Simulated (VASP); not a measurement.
# SrCo2P2 (I4/mmm) in VASP: single point with PBEsol

Aim: the single point of SrCo2P2 with PBEsol.

Program: VASP 6.6.1. These are calculated values, not measurements. Logs are shortened: lines on timing, memory, paths and dates and some standing lists are left out, and cuts for length are marked.

## (1) Starting point

It takes space group I4/mmm (No. 139, tetragonal). Conventional cell: a = 3.635 Å, b = 3.635 Å, c = 11.287 Å, α = 90.00°, β = 90.00°, γ = 90.00°. Around Sr (site symmetry 4/mmm) lie 8 P at 3.05 Å and 8 Co at 3.36 Å. Co (site symmetry -4m2) is surrounded by 4 P at 2.17 Å. Around P (site symmetry 4mm) lie 4 Co at 2.17 Å.

## (2) Single point, PBEsol

Contents of INCAR:

```
SYSTEM = SrCo2P2
PREC     = Accurate       ! precision mode
ENCUT    = 520            ! plane-wave cutoff, eV
EDIFF    = 1E-7           ! SCF threshold, eV
ISMEAR   = 0              ! smearing method
SIGMA    = 0.05           ! smearing width, eV
LREAL    = .False.        ! projectors in reciprocal space
LASPH    = .True.         ! aspherical terms in the spheres
NELM     = 60             ! most SCF steps
ALGO     = Fast           ! electronic algorithm
ISIF     = 2              ! what is computed and relaxed
LWAVE    = .False.        ! write WAVECAR
LCHARG   = .False.        ! write CHGCAR
GGA      = PS             ! functional
NBANDS   = 27             ! bands
```

Contents of KPOINTS:

```
Automatic mesh
0
Gamma
  12 12 12
  0 0 0
```

Contents of POSCAR:

```
SrCo2P2
1.0
   -1.8175070524      1.8175070524      5.6434776865
    1.8175070524     -1.8175070524      5.6434776865
    1.8175070524      1.8175070524     -5.6434776865
Sr Co P
1 2 2
Direct
    0.0000000000      0.0000000000      0.0000000000
    0.7500000000      0.2500000000      0.5000000000
    0.2500000000      0.7500000000      0.5000000000
    0.3551881246      0.3551881246      0.0000000000
    0.6448118754      0.6448118754      0.0000000000
```

Potentials or basis: VASP PAW PBE potentials, release 64 (Sr_sv, Co, P).

Started as:

```sh
> cat potpaw_PBE.64/Sr_sv/POTCAR potpaw_PBE.64/Co/POTCAR potpaw_PBE.64/P/POTCAR > POTCAR
> mpirun -np 1 vasp_std > vasp.out
```

OUTCAR:

```text
SYSTEM = SrCo2P2
   PREC = Accurate
   ENCUT = 520
   EDIFF = 1E-7
   ISMEAR = 0
   LREAL = .False.
   LASPH = .True.
   NELM = 60
   ISIF = 2
   GGA = PS

 ion  position               nearest neighbor table
   1  0.000  0.000  0.000-   5 3.05   5 3.05   4 3.05   4 3.05   5 3.05   5 3.05   4 3.05   4 3.05
                             2 3.36   3 3.36   2 3.36   3 3.36   2 3.36   2 3.36   3 3.36   3 3.36
   2  0.750  0.250  0.500-   4 2.17   5 2.17   4 2.17   5 2.17   3 2.57   3 2.57   3 2.57   3 2.57
                             1 3.36   1 3.36   1 3.36   1 3.36
   3  0.250  0.750  0.500-   4 2.17   5 2.17   4 2.17   5 2.17   2 2.57   2 2.57   2 2.57   2 2.57
                             1 3.36   1 3.36   1 3.36   1 3.36
   4  0.355  0.355  0.000-   3 2.17   2 2.17   2 2.17   3 2.17   1 3.05   1 3.05   1 3.05   1 3.05
                             1 4.01
   5  0.645  0.645  0.000-   3 2.17   2 2.17   2 2.17   3 2.17   1 3.05   1 3.05   1 3.05   1 3.05
                             1 4.01

  LATTYP: Found a body centered tetragonal cell.
 ALAT       =     3.6350141048
 C/A-ratio  =     3.1050650830

  Lattice vectors:

 A1 = (  -1.8175070524,   1.8175070524,   5.6434776865)
 A2 = (   1.8175070524,  -1.8175070524,   5.6434776865)
 A3 = (   1.8175070524,   1.8175070524,  -5.6434776865)

Analysis of symmetry for initial positions (statically):
=====================================================================
 Subroutine PRICEL returns:
 Original cell was already a primitive cell.

 Routine SETGRP: Setting up the symmetry group for a
 body centered tetragonal supercell.

 Subroutine GETGRP returns: Found 16 space group operations
 (whereof 16 operations were pure point group operations)
 out of a pool of 16 trial point group operations.

The static configuration has the point symmetry D_4h.

Analysis of symmetry for dynamics (positions and initial velocities):
=====================================================================
 Subroutine PRICEL returns:
 Original cell was already a primitive cell.

 Routine SETGRP: Setting up the symmetry group for a
 body centered tetragonal supercell.

 Subroutine GETGRP returns: Found 16 space group operations
 (whereof 16 operations were pure point group operations)
 out of a pool of 16 trial point group operations.

The dynamic configuration has the point symmetry D_4h.

 Subroutine INISYM returns: Found 16 space group operations
 (whereof 16 operations are pure point group operations),
 and found     1 'primitive' translations

----------------------------------------------------------------------------------------

                                     Primitive cell

  volume of cell :      74.5691

  direct lattice vectors                    reciprocal lattice vectors
    -1.817507052  1.817507052  5.643477686     0.000000000  0.275102096  0.088597852
     1.817507052 -1.817507052  5.643477686     0.275102096  0.000000000  0.088597852
     1.817507052  1.817507052 -5.643477686     0.275102096  0.275102096  0.000000000

  length of vectors
     6.201250210  6.201250210  6.201250210     0.289016855  0.289016855  0.389053116

  position of ions in fractional coordinates (direct lattice)
     0.000000000  0.000000000  0.000000000
     0.750000000  0.250000000  0.500000000
     0.250000000  0.750000000  0.500000000
     0.355188125  0.355188125  0.000000000
     0.644811875  0.644811875  0.000000000

  ion indices of the primitive-cell ions
   primitive index   ion index
                 1           1
                 2           2
                 3           3
                 4           4
                 5           5

----------------------------------------------------------------------------------------

 KPOINTS: Automatic mesh

Automatic generation of k-mesh.
 Grid dimensions read from file:
 generate k-points for:   12   12   12

 Generating k-lattice:

  Cartesian coordinates                     Fractional coordinates (reciprocal lattice)
     0.000000000  0.022925175  0.007383154     0.083333333  0.000000000  0.000000000
     0.022925175  0.000000000  0.007383154     0.000000000  0.083333333  0.000000000
     0.022925175  0.022925175  0.000000000     0.000000000  0.000000000  0.083333333

  Length of vectors
     0.024084738  0.024084738  0.032421093

  Shift w.r.t. Gamma in fractional coordinates (k-lattice)
     0.000000000  0.000000000  0.000000000

 Subroutine IBZKPT returns following result:
 ===========================================

 Found    163 irreducible k-points:

 Following reciprocal coordinates:
            Coordinates               Weight
  0.000000  0.000000  0.000000      1.000000
  0.083333  0.000000  0.000000      8.000000
  0.166667  0.000000 -0.000000      8.000000
  0.250000  0.000000 -0.000000      8.000000
  0.333333  0.000000  0.000000      8.000000
  0.416667  0.000000  0.000000      8.000000
[... 16 lines left out ...]
  0.500000  0.166667 -0.000000     16.000000
 -0.416667  0.166667 -0.000000     16.000000
 [... further k-points ...]
   k-points           NKPTS =    163   k-points in BZ     NKDIM =    163   number of bands    NBANDS=     27
   number of dos      NEDOS =    301   number of ions     NIONS =      5
   total plane-waves  NPLWV = 110592
   dimension x,y,z NGX =    48 NGY =   48 NGZ =   48
   dimension x,y,z NGXF=    96 NGYF=   96 NGZF=   96
   ions per type =               1   2   2
   NGX,Y,Z   is equivalent  to a cutoff of  12.87, 12.87, 12.87 a.u.
   NGXF,Y,Z  is equivalent  to a cutoff of  25.74, 25.74, 25.74 a.u.
 SYSTEM =  SrCo2P2
   PREC   = accura    normal or accurate (medium, high low for compatibility)
   ISTART =      0    job   : 0-new  1-cont  2-samecut
   ICHARG =      2    charge: 1-file 2-atom 10-const
   ISPIN  =      1    spin polarized calculation?
   LNONCOLLINEAR =      F non collinear calculations
   LSORBIT =      F    spin-orbit coupling
   LASPH  =      T    aspherical Exc in radial PAW
   ENCUT  =  520.0 eV  38.22 Ry    6.18 a.u.  11.53 11.53 11.53*2*pi/ulx,y,z
   NELM   =     60;   NELMIN=  2; NELMDL= -5     # of ELM steps
   EDIFF  = 0.1E-06   stopping-criterion for ELM
   LREAL  =      F    real-space projection
   EDIFFG = 0.1E-05   stopping-criterion for IOM
   NSW    =      0    number of steps for IOM
   IBRION =     -1    ionic relax: 0-MD 1-quasi-New 2-CG
   NFREE  =      0    steps in history (QN), initial steepest desc. (CG)
   ISIF   =      2    stress and relaxation
   ISYM   =      2    0-nonsym 1-usesym 2-fastsym
   POTIM  = 0.5000    time-step for ionic-motion
   TEBEG  =    0.0;   TEEND  =   0.0 temperature during run
   PSTRESS=    0.0 pullay stress
   NELECT =      38.0000    total number of electrons
   NUPDOWN=      -1.0000    fix difference up-down
   EMIN   =  10.00;   EMAX   =-10.00  energy-range for DOS
   EFERMI =   0.00;   METHOD = LEGACY
   ISMEAR =     0;   SIGMA  =   0.05  broadening in eV -4-tet -1-fermi 0-gaus
   EFERMI_NEDOS =   21; number of points for ismear=-14 and -15
   IALGO  =     68    algorithm
   IMIX   =      4    mixing-type and parameters
     AMIX     =   0.40;   BMIX     =  1.00
     AMIX_MAG =   1.60;   BMIX_MAG =  1.00
  volume/ion in A,a.u.               =      14.91       100.64
  Fermi-wavevector in a.u.,A,eV,Ry     =   1.307624  2.471052 23.264352  1.709882
  Thomas-Fermi vector in A             =   2.438346
   LORBIT       =      0    0 simple, 1 ext, 2 COOP (PROOUT), +10 PAW based schemes
   GGA     = PS    functional components
   LHFCALC =     F    Hartree Fock is set to
   AEXX    =    0.0000 exact exchange contribution
   IVDW    =     0    specifies the selected vdW correction
   LEPSILON=     F    determine dielectric tensor
   LRPA    =     F    only Hartree local field effects (RPA)
 non-spin polarized calculation
 RMM-DIIS sequential band-by-band and
 Gauss-broadening in eV      SIGMA  =   0.05
  energy-cutoff  :      520.00
  volume of cell :       74.57
 maximum number of plane-waves:      2037
 NGX is ok and might be reduce to    48
   NGX = 23   NGY = 23   NGZ = 23

 number of electron      37.9999997 magnetization

 Free energy of the ion-electron system (eV)
  ---------------------------------------------------
  ext. energy  EPLUGINS =         0.00000000
  ---------------------------------------------------
  free energy    TOTEN  =       -33.26828653 eV

  energy without entropy =      -33.26470428  energy(sigma->0) =      -33.26649540

 E-fermi :   8.2597     XC(G=0): -11.6399

 val. band max:        8.2346202529   @ k =   0.5000   0.5000   0.5000
 cond. band min:       8.2606992847   @ k =  -0.1667   0.1667   0.0000
 fundamental gap:      0.0260790318
 Fermi energy:         8.2596870051

 k-point     1 :       0.0000    0.0000    0.0000
  band No.  band energies     occupation
      1     -26.6287      2.00000
      2      -8.9175      2.00000
      3      -8.5925      2.00000
      4      -8.5925      2.00000
      5      -4.9770      2.00000
      6      -2.3854      2.00000
[... 19 lines left out ...]
     26      13.6564      0.00000
     27      14.0743      0.00000

 k-point     2 :       0.0833    0.0000    0.0000
  band No.  band energies     occupation
      1     -26.6257      2.00000
      2      -8.9084      2.00000
      3      -8.6484      2.00000
      4      -8.5877      2.00000
      5      -4.8875      2.00000
      6      -2.4108      2.00000
[... 19 lines left out ...]
     26      13.4551      0.00000
     27      14.0022      0.00000

 k-point     3 :       0.1667    0.0000   -0.0000
  band No.  band energies     occupation
      1     -26.6173      2.00000
      2      -8.8831      2.00000
      3      -8.7936      2.00000
      4      -8.5746      2.00000
      5      -4.6378      2.00000
      6      -2.4819      2.00000
[... 594 lines left out ...]
      1     -26.5724      2.00000
      2      -9.2624      2.00000
      3      -8.7378      2.00000
      4      -8.6731      2.00000
      5      -3.0207      2.00000
      6      -3.0051      2.00000
[... 19 lines left out ...]
     26      13.5979      0.00000
     27      14.2503      0.00000

 k-point    24 :      -0.4167    0.1667   -0.0000
  band No.  band energies     occupation
      1     -26.5755      2.00000
      2      -9.2228      2.00000
      3      -8.7448      2.00000
      4      -8.6805      2.00000
      5      -3.3367      2.00000
      6      -2.7733      2.00000
[... 19 lines left out ...]
     26      13.4895      0.00000
     27      14.3549      0.00000

 [... further k-points ...]

------------------------ aborting loop because EDIFF is reached ----------------------------------------

  FORCE on cell =-STRESS in cart. coord.  units (eV):
  Direction    XX          YY          ZZ          XY          YZ          ZX
  --------------------------------------------------------------------------------------
  -------------------------------------------------------------------------------------
  Total        3.0513957      3.0513957      2.9965714      0.0000000     -0.0000000      0.0000000
  in kB       65.5616832     65.5616832     64.3837389      0.0000000     -0.0000000      0.0000000
  external PRESSURE =      65.1690351 kB  Pullay stress =       0.0000000 kB

 VOLUME and BASIS-vectors are now :
 -----------------------------------------------------------------------------
  energy-cutoff  :      520.00
  volume of cell :       74.57
      direct lattice vectors                 reciprocal lattice vectors
    -1.817507052  1.817507052  5.643477686     0.000000000  0.275102096  0.088597852
     1.817507052 -1.817507052  5.643477686     0.275102096  0.000000000  0.088597852
     1.817507052  1.817507052 -5.643477686     0.275102096  0.275102096  0.000000000

 POSITION                                       TOTAL-FORCE (eV/Angst)
 -----------------------------------------------------------------------------------
      0.00000      0.00000      0.00000         0.000000      0.000000      0.000000
     -0.00000      1.81751      2.82174         0.000000      0.000000      0.000000
      1.81751     -0.00000      2.82174         0.000000      0.000000      0.000000
      0.00000      0.00000      4.00899        -0.000000     -0.000000     -0.015541
      0.00000      0.00000      7.27796         0.000000      0.000000      0.015541
 -----------------------------------------------------------------------------------
    total drift:                                0.000000     -0.000000      0.000000

  FREE ENERGIE OF THE ION-ELECTRON SYSTEM (eV)
  ---------------------------------------------------
  free  energy   TOTEN  =       -33.2682865323 eV

  energy  without entropy=      -33.2647042758  energy(sigma->0) =      -33.26649540
```

Run time: 23 min. Hardware: 1 thread of Intel Xeon Platinum 8488C (Sapphire Rapids), shared host; peak memory 0.56 GiB.

What came out:

```
Free energy            : -33.2683 eV
Pressure               : 6.5 GPa
Largest force          : 0.016 eV/Å
Band gap on the k mesh : none (metal or under the smearing width)
```

Forces in eV/Å, atoms in the order of the input:
```
Sr   0.000  0.000  0.000
Co   0.000  0.000  0.000
Co   0.000  0.000  0.000
P    0.000  0.000 -0.016
P    0.000  0.000  0.016
```

Levels at points of the mesh, in eV from the Fermi level:
| k point | band 15 | band 16 | band 17 | band 18 | band 19 | band 20 | band 21 | band 22 | band 23 | band 24 |
| --- | --- | --- | --- | --- | --- | --- | --- | --- | --- | --- |
| (0.00, 0.00, 0.00) | -1.83 | -1.12 | -0.83 | -0.83 | -0.30 | 0.51 | 2.34 | 2.34 | 3.00 | 4.03 |
| (0.50, 0.00, 0.00) | -2.21 | -2.21 | -1.86 | -1.65 | 0.43 | 0.62 | 0.68 | 1.81 | 3.05 | 4.10 |
| (0.50, 0.50, 0.00) | -2.73 | -1.77 | -1.47 | -1.42 | -1.42 | -1.41 | 0.07 | 0.13 | 3.93 | 4.84 |
| (0.50, 0.50, 0.50) | -1.23 | -1.10 | -0.62 | -0.62 | -0.30 | -0.03 | 1.28 | 2.26 | 2.26 | 3.95 |

Caveat: the PAW data sets were made with another functional, which shifts forces and pressure a little. Spin polarisation is off, so any magnetic state and its effect on volume and gap are missing.
